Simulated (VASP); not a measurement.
# SrAl2H2 (P-3m1) in VASP: notebook, part 2 of 2

VASP 6.6.1. The steps go on from the part before.

**3. Single point, PBEsol (strain -0.040 along x and y, +0.000 along z)**

Input file INCAR:

```
SYSTEM = SrAl2H2
PREC = Accurate
ENCUT = 520
EDIFF = 1E-6
ISMEAR = 0
SIGMA = 0.15
LREAL = .False.
LASPH = .True.
NELM = 60
ALGO = Normal
ISIF = 2
LWAVE = .False.
LCHARG = .False.
GGA = PS
NBANDS = 17
```

Input file KPOINTS:

```
regular mesh
0
Gamma
  12 12 10
  0 0 0
```

Input file POSCAR:

```
SrAl2H2
1.0
    4.3442860214      0.0000000000      0.0000000000
   -2.1721430107      3.7622620558      0.0000000000
    0.0000000000      0.0000000000      4.7214000000
Sr Al H
1 2 2
Direct
    0.0000000000      0.0000000000      0.0000000000
    0.3333333333      0.6666666667      0.4589000000
    0.6666666667      0.3333333333      0.5411000000
    0.3333333333      0.6666666667      0.0976000000
    0.6666666667      0.3333333333      0.9024000000
```

Potentials or basis: VASP PAW PBE potentials, release 64 (Sr_sv, Al, H).

On the command line:

```console
$ cat potpaw_PBE.64/Sr_sv/POTCAR potpaw_PBE.64/Al/POTCAR potpaw_PBE.64/H/POTCAR > POTCAR
$ mpirun -np 1 vasp_std > vasp.out
```

OUTCAR:

```text
SYSTEM = SrAl2H2
   PREC = Accurate
   ENCUT = 520
   EDIFF = 1E-6
   ISMEAR = 0
   LREAL = .False.
   LASPH = .True.
   NELM = 60
   ISIF = 2
   GGA = PS

 ion  position               nearest neighbor table
   1  0.000  0.000  0.000-   4 2.55   5 2.55   4 2.55   5 2.55   5 2.55   4 2.55   2 3.31   3 3.31
                             2 3.31   3 3.31   2 3.31   3 3.31   3 3.58   2 3.58   2 3.58   3 3.58
   2  0.333  0.667  0.459-   4 1.71   3 2.54   3 2.54   3 2.54   1 3.31   1 3.31   1 3.31   1 3.58
                             1 3.58   1 3.58
   3  0.667  0.333  0.541-   5 1.71   2 2.54   2 2.54   2 2.54   1 3.31   1 3.31   1 3.31   1 3.58
                             1 3.58   1 3.58
   4  0.333  0.667  0.098-   2 1.71   1 2.55   1 2.55   1 2.55
   5  0.667  0.333  0.902-   3 1.71   1 2.55   1 2.55   1 2.55

  LATTYP: Found a hexagonal cell.
 ALAT       =     4.3442860214
 C/A-ratio  =     1.0868068946

  Lattice vectors:

 A1 = (   4.3442860214,   0.0000000000,   0.0000000000)
 A2 = (  -2.1721430107,   3.7622620558,   0.0000000000)
 A3 = (   0.0000000000,   0.0000000000,   4.7214000000)

Analysis of symmetry for initial positions (statically):
=====================================================================
 Subroutine PRICEL returns:
 Original cell was already a primitive cell.

 Routine SETGRP: Setting up the symmetry group for a
 hexagonal supercell.

 Subroutine GETGRP returns: Found 12 space group operations
 (whereof 12 operations were pure point group operations)
 out of a pool of 24 trial point group operations.

The static configuration has the point symmetry D_3d.

Analysis of symmetry for dynamics (positions and initial velocities):
=====================================================================
 Subroutine PRICEL returns:
 Original cell was already a primitive cell.

 Routine SETGRP: Setting up the symmetry group for a
 hexagonal supercell.

 Subroutine GETGRP returns: Found 12 space group operations
 (whereof 12 operations were pure point group operations)
 out of a pool of 24 trial point group operations.

The dynamic configuration has the point symmetry D_3d.

 Subroutine INISYM returns: Found 12 space group operations
 (whereof 12 operations are pure point group operations),
 and found     1 'primitive' translations

----------------------------------------------------------------------------------------

                                     Primitive cell

  volume of cell :      77.1682

  direct lattice vectors                    reciprocal lattice vectors
     4.344286021  0.000000000  0.000000000     0.230187422  0.132898770  0.000000000
    -2.172143011  3.762262056  0.000000000     0.000000000  0.265797540  0.000000000
     0.000000000  0.000000000  4.721400000     0.000000000  0.000000000  0.211801584

  length of vectors
     4.344286021  4.344286021  4.721400000     0.265797540  0.265797540  0.211801584

  position of ions in fractional coordinates (direct lattice)
     0.000000000  0.000000000  0.000000000
     0.333333333  0.666666667  0.458900000
     0.666666667  0.333333333  0.541100000
     0.333333333  0.666666667  0.097600000
     0.666666667  0.333333333  0.902400000

  ion indices of the primitive-cell ions
[... 24 lines left out ...]

  Shift w.r.t. Gamma in fractional coordinates (k-lattice)
     0.000000000  0.000000000  0.000000000

 Subroutine IBZKPT returns following result:
 ===========================================

 Found    162 irreducible k-points:

 Following reciprocal coordinates:
            Coordinates               Weight
  0.000000  0.000000  0.000000      1.000000
  0.083333  0.000000  0.000000      6.000000
  0.166667  0.000000  0.000000      6.000000
  0.250000  0.000000  0.000000      6.000000
  0.333333  0.000000  0.000000      6.000000
  0.416667  0.000000  0.000000      6.000000
[... 16 lines left out ...]
  0.166667  0.000000  0.100000      6.000000
  0.000000  0.166667  0.100000      6.000000
 [... further k-points ...]
[... 18 lines left out ...]
   EDIFF  = 0.1E-05   stopping-criterion for ELM
   LREAL  =      F    real-space projection
[... 7 lines left out ...]
   TEBEG  =    0.0;   TEEND  =   0.0 temperature during run
   PSTRESS=    0.0 pullay stress
   NELECT =      18.0000    total number of electrons
   NUPDOWN=      -1.0000    fix difference up-down
   EMIN   =  10.00;   EMAX   =-10.00  energy-range for DOS
   EFERMI =   0.00;   METHOD = LEGACY
   ISMEAR =     0;   SIGMA  =   0.15  broadening in eV -4-tet -1-fermi 0-gaus
   EFERMI_NEDOS =   21; number of points for ismear=-14 and -15
   IALGO  =     38    algorithm
   IMIX   =      4    mixing-type and parameters
     AMIX     =   0.40;   BMIX     =  1.00
     AMIX_MAG =   1.60;   BMIX_MAG =  1.00
  volume/ion in A,a.u.               =      15.43       104.15
  Fermi-wavevector in a.u.,A,eV,Ry     =   1.007750  1.904372 13.817540  1.015561
  Thomas-Fermi vector in A             =   2.140575
   LORBIT       =      0    0 simple, 1 ext, 2 COOP (PROOUT), +10 PAW based schemes
   GGA     = PS    functional components
   LHFCALC =     F    Hartree Fock is set to
   AEXX    =    0.0000 exact exchange contribution
   IVDW    =     0    specifies the selected vdW correction
   LEPSILON=     F    determine dielectric tensor
   LRPA    =     F    only Hartree local field effects (RPA)
 non-spin polarized calculation
 Gauss-broadening in eV      SIGMA  =   0.15
  energy-cutoff  :      520.00
  volume of cell :       77.17
 maximum number of plane-waves:      2094
   NGX = 17   NGY = 17   NGZ = 17

 number of electron      18.0000001 magnetization

 Free energy of the ion-electron system (eV)
  ---------------------------------------------------
  ext. energy  EPLUGINS =         0.00000000
  ---------------------------------------------------
  free energy    TOTEN  =       -18.07057977 eV

  energy without entropy =      -18.06674528  energy(sigma->0) =      -18.06866253

 E-fermi :   4.4469     XC(G=0):  -9.5066

 val. band max:        4.4274170900   @ k =   0.4167   0.0833   0.0000
 cond. band min:       4.4648985460   @ k =   0.0833   0.0000   0.3000
 fundamental gap:      0.0374814559
 Fermi energy:         4.4469196125

 k-point     1 :       0.0000    0.0000    0.0000
  band No.  band energies     occupation
      1     -30.8464      2.00000
      2     -12.9538      2.00000
      3     -12.8683      2.00000
      4     -12.8683      2.00000
      5      -4.5719      2.00000
      6       0.3162      2.00000
[... 457 lines left out ...]
      4     -12.8785      2.00000
      5      -4.1852      2.00000
      6      -0.2883      2.00000
[... 9 lines left out ...]
     16       9.3168      0.00000
     17       9.7213      0.00000

 [... further k-points ...]

------------------------ aborting loop because EDIFF is reached ----------------------------------------

  FORCE on cell =-STRESS in cart. coord.  units (eV):
  Direction    XX          YY          ZZ          XY          YZ          ZX
  --------------------------------------------------------------------------------------
  -------------------------------------------------------------------------------------
  Total        2.6286381      2.6286381      0.1637394      0.0000000     -0.0000000      0.0000000
  in kB       54.5761786     54.5761786      3.3995830      0.0000000     -0.0000000      0.0000000
  external PRESSURE =      37.5173134 kB  Pullay stress =       0.0000000 kB

 VOLUME and BASIS-vectors are now :
 -----------------------------------------------------------------------------
  energy-cutoff  :      520.00
  volume of cell :       77.17
      direct lattice vectors                 reciprocal lattice vectors
     4.344286021  0.000000000  0.000000000     0.230187422  0.132898770  0.000000000
    -2.172143011  3.762262056  0.000000000     0.000000000  0.265797540  0.000000000
     0.000000000  0.000000000  4.721400000     0.000000000  0.000000000  0.211801584

 POSITION                                       TOTAL-FORCE (eV/Angst)
 -----------------------------------------------------------------------------------
      0.00000      0.00000      0.00000         0.000000      0.000000      0.000000
     -0.00000      2.50817      2.16665        -0.000000      0.000000      0.101252
      2.17214      1.25409      2.55475         0.000000     -0.000000     -0.101252
     -0.00000      2.50817      0.46081         0.000000      0.000000     -0.081892
      2.17214      1.25409      4.26059         0.000000     -0.000000      0.081892
 -----------------------------------------------------------------------------------
    total drift:                                0.000000     -0.000000      0.000000

  FREE ENERGIE OF THE ION-ELECTRON SYSTEM (eV)
  ---------------------------------------------------
  free  energy   TOTEN  =       -18.0705797720 eV

  energy  without entropy=      -18.0667452822  energy(sigma->0) =      -18.06866253
```

OSZICAR:

```text
N       E                     dE             d eps       ncg     rms          rms(c)
DAV:   1     0.460307171100E+02    0.46031E+02   -0.77869E+03  5508   0.926E+02
DAV:   2    -0.157593340564E+02   -0.61790E+02   -0.59600E+02  7161   0.165E+02
DAV:   3    -0.186206259059E+02   -0.28613E+01   -0.28496E+01  8724   0.294E+01
DAV:   4    -0.186809122248E+02   -0.60286E-01   -0.60261E-01  7516   0.383E+00
DAV:   5    -0.186818865806E+02   -0.97436E-03   -0.97431E-03  8356   0.458E-01    0.165E+01
DAV:   6    -0.182118504551E+02    0.47004E+00   -0.27075E-01  6847   0.307E+00    0.964E+00
DAV:   7    -0.180740787997E+02    0.13777E+00   -0.58490E-01  7086   0.432E+00    0.225E+00
DAV:   8    -0.180788014451E+02   -0.47226E-02   -0.66611E-02  6673   0.132E+00    0.257E+00
DAV:   9    -0.180803959594E+02   -0.15945E-02   -0.21112E-03  8023   0.262E-01    0.234E+00
DAV:  10    -0.180804114973E+02   -0.15538E-04   -0.91400E-03  7412   0.619E-01    0.193E+00
DAV:  11    -0.180787670769E+02    0.16444E-02   -0.37100E-02  6823   0.116E+00    0.727E+00
DAV:  12    -0.180713823530E+02    0.73847E-02   -0.17892E-02  6175   0.957E-01    0.236E+00
DAV:  13    -0.180706159625E+02    0.76639E-03   -0.49298E-03  9011   0.394E-01    0.719E-01
DAV:  14    -0.180706081437E+02    0.78188E-05   -0.15060E-04  6768   0.855E-02    0.506E-01
DAV:  15    -0.180705794919E+02    0.28652E-04   -0.19167E-04  8612   0.845E-02    0.591E-02
DAV:  16    -0.180705813412E+02   -0.18494E-05   -0.11451E-05  7666   0.203E-02    0.128E-01
DAV:  17    -0.180705794325E+02    0.19088E-05   -0.99901E-06  6502   0.213E-02    0.216E-02
DAV:  18    -0.180705797720E+02   -0.33955E-06   -0.18488E-06  6435   0.662E-03
   1 F= -.18070580E+02 E0= -.18068663E+02  d E =-.383449E-02
```

stdout:

```text
POSCAR found type information on POSCAR SrAlH
 POSCAR found :  3 types and       5 ions
 scaLAPACK will be used
 -----------------------------------------------------------------------------
|                                                                             |
|                                                                             |
|     You enforced a specific xc type in the INCAR file but a different       |
|     I HOPE YOU KNOW WHAT YOU ARE DOING!                                     |
|                                                                             |
 -----------------------------------------------------------------------------

 LDA part: xc-table for (Slater+PW92), standard interpolation
 POSCAR, INCAR and KPOINTS ok, starting setup
 FFT: planning ... GRIDC
 FFT: planning ... GRID_SOFT
 FFT: planning ... GRID
 WAVECAR not read
 entering main loop
```

Wall time 2.9 min (1 thread of Intel Xeon Platinum 8488C (Sapphire Rapids), shared host); peak memory 0.35 GiB.

Results:

| Quantity | Value |
| --- | --- |
| Free energy | -18.0706 eV |
| Pressure | 3.8 GPa |
| Largest force | 0.101 eV/Å |
| Band gap on the k mesh | zero (bands 9 and 10 overlap by 0.97 eV) |

Forces in eV/Å, atoms in the order of the input:
```
Sr   0.000  0.000  0.000
Al   0.000  0.000  0.101
Al   0.000  0.000 -0.101
H    0.000  0.000 -0.082
H    0.000  0.000  0.082
```

Caveat: the cell differs from its parent crystal (strain -0.040 along x and y, +0.000 along z); the stress differs along the axes, from 0 to 5 GPa; the PAW data sets were made with another functional, which shifts forces and pressure a little.

**4. Single point, PBEsol (strain +0.080 along x and y, +0.080 along z)**

Input file INCAR:

```
PREC = Accurate
ENCUT = 520
EDIFF = 1E-6
ISMEAR = 0
SIGMA = 0.15
LREAL = False
LASPH = True
NELM = 80
ALGO = Normal
ISIF = 2
LWAVE = False
LCHARG = True
GGA = PS
LELF = True
LVHAR = True
NBANDS = 17
```

Input file KPOINTS:

```
Automatic mesh
0
Gamma
  12 12 10
```

Changes to POSCAR since step 3:

```diff
@@ -2,5 +2,5 @@
 1.0
-    4.3442860214      0.0000000000      0.0000000000
-   -2.1721430107      3.7622620558      0.0000000000
-    0.0000000000      0.0000000000      4.7214000000
+    4.8873217741      0.0000000000      0.0000000000
+   -2.4436608870      4.2325448128      0.0000000000
+    0.0000000000      0.0000000000      5.0991120000
 Sr Al H
```

On the command line:

```console
$ cat potpaw_PBE.64/Sr_sv/POTCAR potpaw_PBE.64/Al/POTCAR potpaw_PBE.64/H/POTCAR > POTCAR
$ mpirun -np 1 vasp_std > vasp.out
```

It took 3.7 min on 1 thread of AMD EPYC 7R13 (Zen 3), shared host; peak memory 0.41 GiB.

It converged, with:

| Item | Value |
| --- | --- |
| Free energy | -17.3886 eV |
| Pressure | -8.4 GPa |
| Largest force | 0.539 eV/Å |
| Band gap on the k mesh | zero (bands 9 and 10 overlap by 0.28 eV) |

Forces in eV/Å, atoms in the order of the input:
```
Sr   0.000  0.000  0.000
Al   0.000  0.000 -0.317
Al   0.000  0.000  0.317
H    0.000  0.000  0.539
H    0.000  0.000 -0.539
```

Stress tensor (GPa, compression positive):
```
-8.52  0.00  0.00
 0.00 -8.52  0.00
 0.00  0.00 -8.25
```

Levels at points of the mesh, in eV from the Fermi level:
```csv
k point,band 6,band 7,band 8,band 9,band 10,band 11,band 12,band 13
"(0.00, 0.00, 0.00)",-4.07,-3.06,-0.47,-0.47,0.19,2.29,2.29,3.02
"(0.50, 0.00, 0.00)",-5.78,-2.56,-1.97,-1.00,-0.03,1.13,1.94,2.42
"(0.00, 0.00, 0.50)",-6.13,-2.32,0.24,0.24,0.54,1.06,1.06,1.76
"(0.50, 0.00, 0.50)",-5.33,-3.65,-3.46,-1.18,0.94,1.88,3.18,3.87
```

Caveat: the cell differs from its parent crystal (strain +0.080 along x and y, +0.080 along z); the cell stands under tension; the PAW data sets were made with another functional, which shifts forces and pressure a little.

**5. Single point, PBEsol (strain +0.000 along x and y, +0.080 along z)**

Input file INCAR:

```
ALGO     = Normal         # electronic algorithm
EDIFF    = 1E-6           # SCF threshold, eV
ENCUT    = 520            # plane-wave cutoff, eV
GGA      = PS             # functional
ISIF     = 2              # what is computed and relaxed
ISMEAR   = 0              # smearing method
LASPH    = T              # aspherical terms in the spheres
LCHARG   = F              # write CHGCAR
LREAL    = F              # projectors in reciprocal space
LWAVE    = F              # write WAVECAR
NBANDS   = 17             # bands
NELM     = 80             # most SCF steps
PREC     = Accurate       # precision mode
SIGMA    = 0.15           # smearing width, eV
```

Input file KPOINTS:

```
k-points
0
Gamma
  12 12 10
```

Changes to POSCAR since step 4:

```diff
@@ -2,4 +2,4 @@
 1.0
-    4.8873217741      0.0000000000      0.0000000000
-   -2.4436608870      4.2325448128      0.0000000000
+    4.5252979390      0.0000000000      0.0000000000
+   -2.2626489695      3.9190229748      0.0000000000
     0.0000000000      0.0000000000      5.0991120000
```

On the command line:

```console
$ cat potpaw_PBE.64/Sr_sv/POTCAR potpaw_PBE.64/Al/POTCAR potpaw_PBE.64/H/POTCAR > POTCAR
$ mpirun -np 1 vasp_std > vasp.out
```

Run time: 7.2 min. Hardware: 1 thread of Oxide Virtual Turin-like, shared host; peak memory 0.37 GiB.

Results (log left out):

```
Free energy            : -17.9376 eV
Pressure               : -4.2 GPa
Largest force          : 0.559 eV/Å
Band gap on the k mesh : zero (bands 9 and 10 overlap by 0.74 eV)
```

Forces in eV/Å, atoms in the order of the input:
```
Sr   0.000  0.000  0.000
Al   0.000  0.000 -0.331
Al   0.000  0.000  0.331
H    0.000  0.000  0.559
H    0.000  0.000 -0.559
```

Stress tensor (GPa, compression positive):
```
-2.15  0.00  0.00
 0.00 -2.15  0.00
 0.00  0.00 -8.31
```

Levels at points of the mesh, in eV from the Fermi level:
```tsv
k point	band 5	band 6	band 7	band 8	band 9	band 10	band 11	band 12	band 13	band 14
(0.00, 0.00, 0.00)	-8.41	-4.04	-3.67	-0.26	-0.26	0.32	2.84	2.84	3.58	3.58
(0.50, 0.00, 0.00)	-6.61	-6.00	-2.93	-2.21	-0.88	-0.26	1.54	1.89	2.57	4.36
(0.00, 0.00, 0.50)	-7.36	-6.61	-2.21	0.48	0.48	1.35	1.35	1.50	1.98	1.98
(0.50, 0.00, 0.50)	-6.35	-5.42	-3.93	-3.67	-1.17	1.36	2.18	3.75	4.02	4.62
```

Caveat: the cell differs from its parent crystal (strain +0.000 along x and y, +0.080 along z); the stress differs along the axes, from -8 to -2 GPa; the PAW data sets were made with another functional, which shifts forces and pressure a little.

**6. Single point, PBEsol (strain +0.040 along x and y, +0.000 along z)**

Input file INCAR:

```
SYSTEM = SrAl2H2
PREC = Accurate
ENCUT = 520
EDIFF = 1E-6
ISMEAR = 0
SIGMA = 0.15
LREAL = .FALSE.
LASPH = .TRUE.
NELM = 100
ALGO = Normal
ISIF = 2
LWAVE = .FALSE.
LCHARG = .FALSE.
GGA = PS
NBANDS = 17
```

Input file KPOINTS:

```
regular mesh
0
G
  12 12 10
  0 0 0
```

Changes to POSCAR since step 5:

```diff
@@ -2,5 +2,5 @@
 1.0
-    4.5252979390      0.0000000000      0.0000000000
-   -2.2626489695      3.9190229748      0.0000000000
-    0.0000000000      0.0000000000      5.0991120000
+    4.7063098565      0.0000000000      0.0000000000
+   -2.3531549283      4.0757838938      0.0000000000
+    0.0000000000      0.0000000000      4.7214000000
 Sr Al H
```

Potentials or basis: VASP PAW PBE potentials, release 64 (Sr_sv, Al, H).

On the command line:

```console
$ cat potpaw_PBE.64/Sr_sv/POTCAR potpaw_PBE.64/Al/POTCAR potpaw_PBE.64/H/POTCAR > POTCAR
$ mpirun -np 1 vasp_std > vasp.out
```

Run time: 6.4 min. Hardware: 1 thread of Oxide Virtual Turin-like, shared host; peak memory 0.37 GiB.

The run converged. Its results:

```
Free energy            : -17.9878 eV
Pressure               : -4.5 GPa
Largest force          : 0.218 eV/Å
Band gap on the k mesh : zero (bands 9 and 10 overlap by 0.39 eV)
```

Forces in eV/Å, atoms in the order of the input:
```
Sr   0.000  0.000  0.000
Al   0.000  0.000  0.218
Al   0.000  0.000 -0.218
H    0.000  0.000 -0.163
H    0.000  0.000  0.163
```

Stress tensor (GPa, compression positive):
```
-5.82  0.00  0.00
 0.00 -5.82  0.00
 0.00  0.00 -1.85
```

Levels at points of the mesh, in eV from the Fermi level:
| k point | band 5 | band 6 | band 7 | band 8 | band 9 | band 10 | band 11 | band 12 | band 13 | band 14 |
| --- | --- | --- | --- | --- | --- | --- | --- | --- | --- | --- |
| (0.00, 0.00, 0.00) | -8.44 | -4.23 | -2.98 | -0.63 | -0.63 | 0.37 | 2.46 | 2.46 | 3.50 | 3.61 |
| (0.50, 0.00, 0.00) | -6.83 | -6.21 | -2.65 | -1.73 | -1.05 | -0.07 | 1.86 | 2.42 | 2.68 | 3.82 |
| (0.00, 0.00, 0.50) | -7.11 | -6.60 | -2.45 | 0.32 | 0.32 | 0.99 | 0.99 | 1.05 | 1.74 | 1.74 |
| (0.50, 0.00, 0.50) | -6.34 | -5.59 | -3.94 | -3.57 | -1.32 | 1.19 | 2.42 | 3.46 | 4.31 | 4.60 |

Caveat: the cell differs from its parent crystal (strain +0.040 along x and y, +0.000 along z); the cell stands under tension; the PAW data sets were made with another functional, which shifts forces and pressure a little.

**7. The runs side by side**

| cell | gap on the mesh (eV) | pressure (GPa) | largest force (eV/Å) |
| --- | --- | --- | --- |
| a = 4.525, b = 4.525, c = 4.344 Å, angles 90.0, 90.0, 120.0°, 5 atoms | none | 4.1 | 1.48 |
| a = 4.344, b = 4.344, c = 4.721 Å, angles 90.0, 90.0, 120.0°, 5 atoms | none | 3.8 | 0.10 |
| a = 4.887, b = 4.887, c = 5.099 Å, angles 90.0, 90.0, 120.0°, 5 atoms | none | -8.4 | 0.54 |
| a = 4.525, b = 4.525, c = 5.099 Å, angles 90.0, 90.0, 120.0°, 5 atoms | none | -4.2 | 0.56 |
| a = 4.706, b = 4.706, c = 4.721 Å, angles 90.0, 90.0, 120.0°, 5 atoms | none | -4.5 | 0.22 |

Alike in all rows: task single point; level PBEsol; potentials or basis VASP PAW PBE potentials, release 64 (Sr_sv, Al, H); no spin polarisation; k mesh 12 × 12 × 10; cutoff (eV) 520; smearing gaussian 0.15 eV.

Caveats: the PAW data sets were made with another functional, which shifts forces and pressure a little; the cell stands under tension (at least some runs); the stress differs along the axes, from 0 to 12 GPa (at least some runs); the stress differs along the axes, from 0 to 5 GPa (at least some runs); the stress differs along the axes, from -8 to -2 GPa (at least some runs).

Total energies depend on the potentials used, so only differences within one code and one set of settings carry meaning.

The gap in the log of VASP goes by the Fermi energy; the results here count the filled bands.